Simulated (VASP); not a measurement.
# Settings for BeTe: excitations by TDDFT

BeTe, F-43m (no. 216), 2 atoms in the cell. PBE, TDDFT by the Casida equation; PAW potentials Te_GW, Be_GW (PBE set). VASP 6.6.1.

Wanted: first bright excitation within 0.05 eV; spectrum broadened by 0.3 eV (imaginary part of ε) within 12 %.

Kernel: local xc kernel.

POSCAR:
```
BeTe
1.0
    0.0000000000      2.7700000000      2.7700000000
    2.7700000000      0.0000000000      2.7700000000
    2.7700000000      2.7700000000      0.0000000000
Te Be
1 1
Direct
    0.7500000000      0.7500000000      0.7500000000
    0.0000000000      0.0000000000      0.0000000000
```

The series start from Conduction bands in the pairs: 4; Valence bands in the pairs: 3; Largest pair energy, which also ends the spectrum (eV): 25; Cutoff of the response function (eV): 150; Grid for exchange-like terms: Normal; k mesh: 6 × 6 × 6. Each series keeps the choices made before it, and each single choice may use up half of a tolerance. Times cover all steps of a run.

## Conduction bands in the pairs

| Conduction bands in the pairs | First bright excitation (eV) | Spectrum broadened by 0.3 eV (imaginary part of ε), largest deviation against the largest value | Time (s) |
|---|---|---|---|
| 1 | 3.576 | 31 % | 10 |
| 2 | 3.576 | 13 % | 16 |
| 4 | 3.577 | 2.7 % | 29 |
| 6 | 3.577 | 0.71 % | 54 |
| 8 (reference) | 3.577 | 0 % | 83 |

Chosen: 4, the loosest value from which every tighter one stays within half of the tolerance.

## Valence bands in the pairs

| Valence bands in the pairs | First bright excitation (eV) | Spectrum broadened by 0.3 eV (imaginary part of ε), largest deviation against the largest value | Time (s) |
|---|---|---|---|
| 1 | 3.576 | 24 % | 12 |
| 2 | 3.576 | 3.2 % | 18 |
| 3 | 3.577 | 0.55 % | 29 |
| 4 (reference) | 3.577 | 0 % | 40 |

Chosen: 2.

## Largest pair energy, which also ends the spectrum (eV)

| Largest pair energy, which also ends the spectrum (eV) | First bright excitation (eV) | Spectrum broadened by 0.3 eV (imaginary part of ε), largest deviation against the largest value | Time (s) |
|---|---|---|---|
| 6 | 3.576 | 38 % | 12 |
| 9 | 3.576 | 4.2 % | 20 |
| 13 | 3.576 | 0.0044 % | 20 |
| 18 | 3.576 | 0.0044 % | 18 |
| 25 (reference) | 3.576 | 0 % | 18 |

Chosen: 9.

Taking the looser value saves no time here.

## Cutoff of the response function (eV)

| Cutoff of the response function (eV) | First bright excitation (eV) | Spectrum broadened by 0.3 eV (imaginary part of ε), largest deviation against the largest value | Time (s) |
|---|---|---|---|
| 40 | 3.575 | 1.1 % | 16 |
| 80 | 3.576 | 0.13 % | 17 |
| 120 | 3.576 | 0.013 % | 16 |
| 150 | 3.576 | 0.026 % | 20 |
| 200 (reference) | 3.576 | 0 % | 17 |

Chosen: 40.

Taking the looser value saves no time here.

## Grid for exchange-like terms

| Grid for exchange-like terms | First bright excitation (eV) | Spectrum broadened by 0.3 eV (imaginary part of ε), largest deviation against the largest value | Time (s) |
|---|---|---|---|
| Normal | 3.575 | 0 % | 16 |
| Fast | 3.575 | 0.0044 % | 11 |

Chosen: Fast, the fastest of those that stay within half of the tolerance.

## k mesh

| k mesh | First bright excitation (eV) | Spectrum broadened by 0.3 eV (imaginary part of ε), largest deviation against the largest value | Time (s) |
|---|---|---|---|
| 4 × 4 × 4 | 3.568 | 39 % | 5.9 |
| 6 × 6 × 6 (reference) | 3.575 | 0 % | 11 |

Chosen: 6 × 6 × 6; the next looser run is off by more than half of the tolerance, so convergence isn't shown beyond this value.

## All choices together

| Input | First bright excitation (eV) | Spectrum broadened by 0.3 eV (imaginary part of ε), largest deviation against the largest value | Time (s) |
|---|---|---|---|
| default band counts on the coarsest mesh (naive) | 3.573 | 39 % | 7.6 |
| chosen settings | 3.575 | 8.6 % | 11 |
| reference settings throughout | 3.577 | 0 % | 169 |

The chosen settings stay within the tolerance of the reference run, but the reference itself isn't shown to be converged in: k mesh.

## The input

INCAR.step1:
```
SYSTEM = BeTe
ALGO     = Normal         ! electronic algorithm
CSHIFT   = 0.1          
EDIFF    = 1E-7           ! SCF threshold, eV
ENCUT    = 250            ! plane-wave cutoff, eV
GGA      = PE             ! functional
ISMEAR   = 0              ! smearing method
KPAR     = 4            
LASPH    = .True.         ! aspherical terms in the spheres
LCHARG   = .False.        ! write CHGCAR
LOPTICS  = .True.         ! frequency-dependent dielectric function
LWAVE    = .True.         ! write WAVECAR
NBANDS   = 16             ! bands
NEDOS    = 2000           ! points of the DOS
PREC     = Accurate       ! precision mode
SIGMA    = 0.02           ! smearing width, eV
```

INCAR.step2, as INCAR.step1 but for:
```
- ALGO = Normal
- CSHIFT = 0.1
- LOPTICS = .True.
- LWAVE = .True.
- NEDOS = 2000
+ ALGO = TDHF
+ ANTIRES = 0
+ CSHIFT = 0.15
+ ENCUTGW = 40
+ IBSE = 2
+ ISTART = 1
+ LADDER = .False.
+ LFXC = .True.
+ LHARTREE = .True.
+ LWAVE = .False.
+ NBANDSO = 2
+ NBANDSV = 4
+ NBSEEIG = 4
+ NOMEGA = 1000
+ OMEGAMAX = 9
+ PRECFOCK = Fast
```

KPOINTS:
```
Automatic mesh
0
Gamma
  6 6 6
  0 0 0
```

Commands (each step's output is kept before the next begins):
```
cat potpaw_PBE.64/Te_GW/POTCAR potpaw_PBE.64/Be_GW/POTCAR > POTCAR
cp INCAR.step1 INCAR
mpirun -np 4 vasp_std > vasp.out
cp INCAR.step2 INCAR
mpirun -np 4 vasp_std > vasp.out
```

Limits: The 6×6×6 mesh is coarse for a spectrum: peaks stand apart that a denser mesh merges; spin-orbit coupling is left out, which can matter with atoms this heavy; the pairs hold 2 valence and 4 conduction bands, and what lies beyond is missing from ε.

The chosen input took VASP 6.6.1 11 s on 4 cores (Intel Xeon Platinum 8488C (Sapphire Rapids)), a shared host.

## An input that fails: OMEGAMAX 0.5

VASP's message: The number of conduction band and valence band pairs is zero. This indicates that NBANDSV or NBANDSO are not properly set up. The VASP default is to set them to the number of occupied orbitals. Try to set them manually. It is also possible that OMEGAMAX is too small; please increase ….

Changes against the starting input:
```
(step 2)
- OMEGAMAX = 25
+ OMEGAMAX = 0.5
```
